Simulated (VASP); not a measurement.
# SrFeO3 (Pm-3m) in VASP: notebook

SrFeO3 is run at these levels: PBEsol+U; tasks: single point.

Program: VASP 6.6.1. These are calculated values, not measurements. Logs are shortened: lines on timing, memory, paths and dates and some standing lists are left out, and cuts for length are marked.

### 1 The cell of the first run

The structure is cubic, space group Pm-3m (No. 221). The conventional cell has a = 3.829 Å, b = 3.829 Å, c = 3.829 Å, α = 90.00°, β = 90.00°, γ = 90.00°. Within 3.6 Å of Sr (site symmetry m-3m) lie 12 O at 2.71 Å and 8 Fe at 3.32 Å. Fe (site symmetry m-3m) has 6 O at 1.91 Å within 2.5 Å. Within 2.5 Å of O (site symmetry 4/mmm) lie 2 Fe at 1.91 Å.

### 2 Single point, PBEsol+U, collinear spin, ferromagnetic start

File INCAR:

```
SYSTEM = SrFeO3
ALGO = Normal ; EDIFF = 1E-7
ENCUT = 520 ; GGA = PS
ISIF = 2 ; ISMEAR = -1
ISPIN = 2 ; LASPH = .True.
LCHARG = .False. ; LDAU = .True.
LDAUJ = 0 0 0 ; LDAUL = -1 2 -1
LDAUPRINT = 1 ; LDAUTYPE = 2
LDAUU = 0 1.5 0 ; LMAXMIX = 4
LORBIT = 11 ; LREAL = .False.
LWAVE = .False. ; MAGMOM = 0 3.5 0 0 0
NBANDS = 30 ; NELM = 150
PREC = Accurate ; SIGMA = 0.1
```

File KPOINTS:

```
k-points
0
Gamma
  6 6 6
  0 0 0
```

File POSCAR:

```
SrFeO3
1.0
    3.8288140000      0.0000000000      0.0000000000
    0.0000000000      3.8288140000      0.0000000000
    0.0000000000      0.0000000000      3.8288140000
Sr Fe O
1 1 3
Direct
    0.0000000000      0.0000000000      0.0000000000
    0.5000000000      0.5000000000      0.5000000000
    0.0000000000      0.5000000000      0.5000000000
    0.5000000000      0.0000000000      0.5000000000
    0.5000000000      0.5000000000      0.0000000000
```

Potentials or basis: VASP PAW PBE potentials, release 64 (Sr_sv, Fe, O).

Command:

```console
> cat potpaw_PBE.64/Sr_sv/POTCAR potpaw_PBE.64/Fe/POTCAR potpaw_PBE.64/O/POTCAR > POTCAR
> mpirun -np 1 vasp_std > vasp.out
```

OUTCAR:

```text
SYSTEM = SrFeO3
   EDIFF = 1E-7
   ENCUT = 520
   GGA = PS
   ISIF = 2
   ISMEAR = -1
   ISPIN = 2
   LASPH = .True.
   LORBIT = 11
   LREAL = .False.
   NELM = 150
   PREC = Accurate

 ion  position               nearest neighbor table
   1  0.000  0.000  0.000-   3 2.71   4 2.71   5 2.71   3 2.71   4 2.71   3 2.71   5 2.71   3 2.71
                             4 2.71   5 2.71   4 2.71   5 2.71   2 3.32   2 3.32   2 3.32   2 3.32
   2  0.500  0.500  0.500-   3 1.91   4 1.91   5 1.91   5 1.91   4 1.91   3 1.91   1 3.32   1 3.32
                             1 3.32   1 3.32   1 3.32   1 3.32   1 3.32   1 3.32
   3  0.000  0.500  0.500-   2 1.91   2 1.91   1 2.71   1 2.71   1 2.71   1 2.71
   4  0.500  0.000  0.500-   2 1.91   2 1.91   1 2.71   1 2.71   1 2.71   1 2.71
   5  0.500  0.500  0.000-   2 1.91   2 1.91   1 2.71   1 2.71   1 2.71   1 2.71

  LATTYP: Found a simple cubic cell.
 ALAT       =     3.8288140000

  Lattice vectors:

 A1 = (   3.8288140000,   0.0000000000,   0.0000000000)
 A2 = (   0.0000000000,   3.8288140000,   0.0000000000)
 A3 = (   0.0000000000,   0.0000000000,   3.8288140000)

Analysis of symmetry for initial positions (statically):
=====================================================================
 Subroutine PRICEL returns:
 Original cell was already a primitive cell.

 Routine SETGRP: Setting up the symmetry group for a
 simple cubic supercell.

 Subroutine GETGRP returns: Found 48 space group operations
 (whereof 48 operations were pure point group operations)
 out of a pool of 48 trial point group operations.

The static configuration has the point symmetry O_h .

Analysis of symmetry for dynamics (positions and initial velocities):
=====================================================================
 Subroutine PRICEL returns:
 Original cell was already a primitive cell.

 Routine SETGRP: Setting up the symmetry group for a
 simple cubic supercell.

 Subroutine GETGRP returns: Found 48 space group operations
 (whereof 48 operations were pure point group operations)
 out of a pool of 48 trial point group operations.

The dynamic configuration has the point symmetry O_h .

Analysis of structural, dynamic, and magnetic symmetry:
=====================================================================
 Subroutine PRICEL returns:
 Original cell was already a primitive cell.

 Routine SETGRP: Setting up the symmetry group for a
 simple cubic supercell.

 Subroutine GETGRP returns: Found 48 space group operations
 (whereof 48 operations were pure point group operations)
 out of a pool of 48 trial point group operations.

The overall configuration has the point symmetry O_h .

 Subroutine INISYM returns: Found 48 space group operations
 (whereof 48 operations are pure point group operations),
 and found     1 'primitive' translations

----------------------------------------------------------------------------------------

                                     Primitive cell

  volume of cell :      56.1297

  direct lattice vectors                    reciprocal lattice vectors
     3.828814000  0.000000000  0.000000000     0.261177482  0.000000000  0.000000000
     0.000000000  3.828814000  0.000000000     0.000000000  0.261177482  0.000000000
     0.000000000  0.000000000  3.828814000     0.000000000  0.000000000  0.261177482

  length of vectors
     3.828814000  3.828814000  3.828814000     0.261177482  0.261177482  0.261177482

  position of ions in fractional coordinates (direct lattice)
     0.000000000  0.000000000  0.000000000
     0.500000000  0.500000000  0.500000000
     0.000000000  0.500000000  0.500000000
     0.500000000  0.000000000  0.500000000
     0.500000000  0.500000000  0.000000000

  ion indices of the primitive-cell ions
   primitive index   ion index
                 1           1
                 2           2
                 3           3
                 4           4
                 5           5

----------------------------------------------------------------------------------------

 KPOINTS: k-points

Automatic generation of k-mesh.
 Grid dimensions read from file:
 generate k-points for:    6    6    6

 Generating k-lattice:

  Cartesian coordinates                     Fractional coordinates (reciprocal lattice)
     0.043529580  0.000000000  0.000000000     0.166666667  0.000000000  0.000000000
     0.000000000  0.043529580  0.000000000     0.000000000  0.166666667  0.000000000
[... 43 lines left out ...]
 SYSTEM =  SrFeO3
   PREC   = accura    normal or accurate (medium, high low for compatibility)
   ISTART =      0    job   : 0-new  1-cont  2-samecut
   ICHARG =      2    charge: 1-file 2-atom 10-const
   ISPIN  =      2    spin polarized calculation?
   LNONCOLLINEAR =      F non collinear calculations
   LSORBIT =      F    spin-orbit coupling
   LASPH  =      T    aspherical Exc in radial PAW
   ENCUT  =  520.0 eV  38.22 Ry    6.18 a.u.   7.12  7.12  7.12*2*pi/ulx,y,z
   NELM   =    150;   NELMIN=  2; NELMDL= -5     # of ELM steps
   EDIFF  = 0.1E-06   stopping-criterion for ELM
   LREAL  =      F    real-space projection
   EDIFFG = 0.1E-05   stopping-criterion for IOM
   NSW    =      0    number of steps for IOM
   IBRION =     -1    ionic relax: 0-MD 1-quasi-New 2-CG
   NFREE  =      0    steps in history (QN), initial steepest desc. (CG)
   ISIF   =      2    stress and relaxation
   ISYM   =      2    0-nonsym 1-usesym 2-fastsym
   POTIM  = 0.5000    time-step for ionic-motion
   TEBEG  =    0.0;   TEEND  =   0.0 temperature during run
   PSTRESS=    0.0 pullay stress
   NELECT =      36.0000    total number of electrons
   NUPDOWN=      -1.0000    fix difference up-down
   EMIN   =  10.00;   EMAX   =-10.00  energy-range for DOS
   EFERMI =   0.00;   METHOD = LEGACY
   ISMEAR =    -1;   SIGMA  =   0.10  broadening in eV -4-tet -1-fermi 0-gaus
   EFERMI_NEDOS =   21; number of points for ismear=-14 and -15
   IALGO  =     38    algorithm
   IMIX   =      4    mixing-type and parameters
     AMIX     =   0.40;   BMIX     =  1.00
     AMIX_MAG =   1.60;   BMIX_MAG =  1.00
  volume/ion in A,a.u.               =      11.23        75.76
  Fermi-wavevector in a.u.,A,eV,Ry     =   1.411816  2.667945 27.119460  1.993224
  Thomas-Fermi vector in A             =   2.533628
   LORBIT       =     11    0 simple, 1 ext, 2 COOP (PROOUT), +10 PAW based schemes
 LDA+U is selected, type is set to LDAUTYPE =  2
   angular momentum for each species LDAUL =    -1    2   -1
   U (eV)           for each species LDAUU =   0.0  1.5  0.0
   J (eV)           for each species LDAUJ =   0.0  0.0  0.0
   GGA     = PS    functional components
   LHFCALC =     F    Hartree Fock is set to
   AEXX    =    0.0000 exact exchange contribution
   IVDW    =     0    specifies the selected vdW correction
   LEPSILON=     F    determine dielectric tensor
   LRPA    =     F    only Hartree local field effects (RPA)
 spin polarized calculation
  energy-cutoff  :      520.00
  volume of cell :       56.13
 maximum number of plane-waves:      1532
   NGX = 15   NGY = 15   NGZ = 15

atom =   2  type =  2  l = 2

 onsite density matrix

spin component  1

  0.9798 -0.0000  0.0000 -0.0000 -0.0000
 -0.0000  0.9798  0.0000 -0.0000 -0.0000
  0.0000  0.0000  0.8359 -0.0000 -0.0000
 -0.0000 -0.0000 -0.0000  0.9798  0.0000
 -0.0000 -0.0000 -0.0000  0.0000  0.8359

spin component  2

  0.2355  0.0000  0.0000  0.0000  0.0000
  0.0000  0.2355 -0.0000  0.0000  0.0000
  0.0000 -0.0000  0.3555  0.0000  0.0000
  0.0000  0.0000  0.0000  0.2355 -0.0000
  0.0000  0.0000  0.0000 -0.0000  0.3555

 occupancies and eigenvectors

  o =  0.2355  v =  0.0000  0.0000  0.0000  0.0000  0.0000  1.0000  0.0000  0.0000  0.0000  0.0000      0.0000  0.0000  0.0000  0.0000  0.0000  0.0000  0.0000  0.0000  0.0000  0.0000
  o =  0.2355  v =  0.0000  0.0000  0.0000  0.0000  0.0000  0.0000 -0.9910  0.0000  0.1339 -0.0000      0.0000  0.0000  0.0000  0.0000  0.0000  0.0000  0.0000  0.0000  0.0000  0.0000
  o =  0.2355  v =  0.0000  0.0000  0.0000  0.0000  0.0000  0.0000  0.1339 -0.0000  0.9910  0.0000      0.0000  0.0000  0.0000  0.0000  0.0000  0.0000  0.0000  0.0000  0.0000  0.0000
  o =  0.3555  v =  0.0000  0.0000  0.0000  0.0000  0.0000  0.0000  0.0000  0.9972  0.0000 -0.0749      0.0000  0.0000  0.0000  0.0000  0.0000  0.0000  0.0000  0.0000  0.0000  0.0000
  o =  0.3555  v =  0.0000  0.0000  0.0000  0.0000  0.0000  0.0000  0.0000 -0.0749 -0.0000 -0.9972      0.0000  0.0000  0.0000  0.0000  0.0000  0.0000  0.0000  0.0000  0.0000  0.0000
  o =  0.8359  v =  0.0000  0.0000  0.6791 -0.0000  0.7341  0.0000  0.0000  0.0000  0.0000  0.0000      0.0000  0.0000  0.0000  0.0000  0.0000  0.0000  0.0000  0.0000  0.0000  0.0000
  o =  0.8359  v =  0.0000 -0.0000  0.7341 -0.0000 -0.6791  0.0000  0.0000  0.0000  0.0000  0.0000      0.0000  0.0000  0.0000  0.0000  0.0000  0.0000  0.0000  0.0000  0.0000  0.0000
  o =  0.9798  v =  0.0000 -0.9994 -0.0000 -0.0351  0.0000  0.0000  0.0000  0.0000  0.0000  0.0000      0.0000  0.0000  0.0000  0.0000  0.0000  0.0000  0.0000  0.0000  0.0000  0.0000
  o =  0.9798  v =  0.0000 -0.0351  0.0000  0.9994 -0.0000  0.0000  0.0000  0.0000  0.0000  0.0000      0.0000  0.0000  0.0000  0.0000  0.0000  0.0000  0.0000  0.0000  0.0000  0.0000
  o =  0.9798  v =  1.0000  0.0000  0.0000  0.0000  0.0000  0.0000  0.0000  0.0000  0.0000  0.0000      0.0000  0.0000  0.0000  0.0000  0.0000  0.0000  0.0000  0.0000  0.0000  0.0000

 number of electron      35.9999969 magnetization       3.8439316

 Free energy of the ion-electron system (eV)
  ---------------------------------------------------
  ext. energy  EPLUGINS =         0.00000000
  ---------------------------------------------------
  free energy    TOTEN  =       -35.60158173 eV

  energy without entropy =      -35.56699927  energy(sigma->0) =      -35.58429050

 E-fermi :   3.5574     XC(G=0): -11.7376

 val. band max:        3.5218461266   @ k =   0.3333   0.3333   0.1667
 cond. band min:       3.6394352771   @ k =   0.5000   0.0000   0.0000
 fundamental gap:      0.1175891505
 Fermi energy:         3.5573891105

 spin component 1

 k-point     1 :       0.0000    0.0000    0.0000
  band No.  band energies     occupation
      1     -29.1595      1.00000
      2     -15.0692      1.00000
      3     -13.5887      1.00000
      4     -13.5887      1.00000
      5     -11.2063      1.00000
      6     -11.2063      1.00000
[... 649 lines left out ...]
     29      17.9540      0.00000
     30      17.9540      0.00000
 Fermi energy:         3.5573891105

 spin component 2

 k-point     1 :       0.0000    0.0000    0.0000
  band No.  band energies     occupation
      1     -29.1505      1.00000
      2     -14.7787      1.00000
      3     -13.1812      1.00000
      4     -13.1812      1.00000
      5     -11.1923      1.00000
      6     -11.1923      1.00000
[... 649 lines left out ...]
     29      18.2001      0.00000
     30      18.2001      0.00000

------------------------ aborting loop because EDIFF is reached ----------------------------------------

  FORCE on cell =-STRESS in cart. coord.  units (eV):
  Direction    XX          YY          ZZ          XY          YZ          ZX
  --------------------------------------------------------------------------------------
  -------------------------------------------------------------------------------------
  Total       -0.6846231     -0.6846231     -0.6846231      0.0000000      0.0000000     -0.0000000
  in kB      -19.5420143    -19.5420143    -19.5420143      0.0000000      0.0000000     -0.0000000
  external PRESSURE =     -19.5420143 kB  Pullay stress =       0.0000000 kB

 VOLUME and BASIS-vectors are now :
 -----------------------------------------------------------------------------
  energy-cutoff  :      520.00
  volume of cell :       56.13
      direct lattice vectors                 reciprocal lattice vectors
     3.828814000  0.000000000  0.000000000     0.261177482  0.000000000  0.000000000
     0.000000000  3.828814000  0.000000000     0.000000000  0.261177482  0.000000000
     0.000000000  0.000000000  3.828814000     0.000000000  0.000000000  0.261177482

 POSITION                                       TOTAL-FORCE (eV/Angst)
 -----------------------------------------------------------------------------------
      0.00000      0.00000      0.00000         0.000000      0.000000      0.000000
      1.91441      1.91441      1.91441         0.000000      0.000000      0.000000
      0.00000      1.91441      1.91441         0.000000      0.000000      0.000000
      1.91441      0.00000      1.91441         0.000000      0.000000      0.000000
      1.91441      1.91441      0.00000         0.000000      0.000000      0.000000
 -----------------------------------------------------------------------------------
    total drift:                                0.000000      0.000000      0.000000

  FREE ENERGIE OF THE ION-ELECTRON SYSTEM (eV)
  ---------------------------------------------------
  free  energy   TOTEN  =       -35.6015817340 eV

  energy  without entropy=      -35.5669992678  energy(sigma->0) =      -35.58429050

 total charge

# of ion       s       p       d       tot
------------------------------------------
    1        1.999   5.768   0.221   7.988
    2        0.439   0.716   5.997   7.152
    3        1.563   3.416   0.000   4.979
    4        1.563   3.416   0.000   4.979
    5        1.563   3.416   0.000   4.979
--------------------------------------------------
tot          7.128  16.731   6.218  30.077

 magnetization (x)

# of ion       s       p       d       tot
------------------------------------------
    1        0.001   0.004   0.005   0.011
    2        0.019   0.021   3.195   3.234
    3        0.012   0.134   0.000   0.145
    4        0.012   0.134   0.000   0.145
    5        0.012   0.134   0.000   0.145
--------------------------------------------------
tot          0.055   0.425   3.200   3.680
```

Wall time 1.7 min (1 thread of Intel Xeon 8259CL, shared host); peak memory 0.21 GiB.

What came out:

* Free energy: -35.6016 eV
* Pressure: -2.0 GPa
* Net moment: 3.84 μB per cell
* Site moments: Sr +0.01; Fe +3.23; O +0.14 μB
* Valence electrons inside the program's atomic spheres: Sr 7.99; Fe 7.15; O 4.98

Eigenvalues of the final occupation matrices:
| site | spin | trace | eigenvalues |
| --- | --- | --- | --- |
| site 2 d | 1 | 4.61 | 0.84 0.84 0.98 0.98 0.98 |
| site 2 d | 2 | 1.42 | 0.24 0.24 0.24 0.36 0.36 |

Caveat: the PAW data sets were made with another functional, which shifts forces and pressure a little; a cell with one magnetic atom can't hold antiferromagnetic order, which such compounds often take.

(Continued in part 2 of 3.)
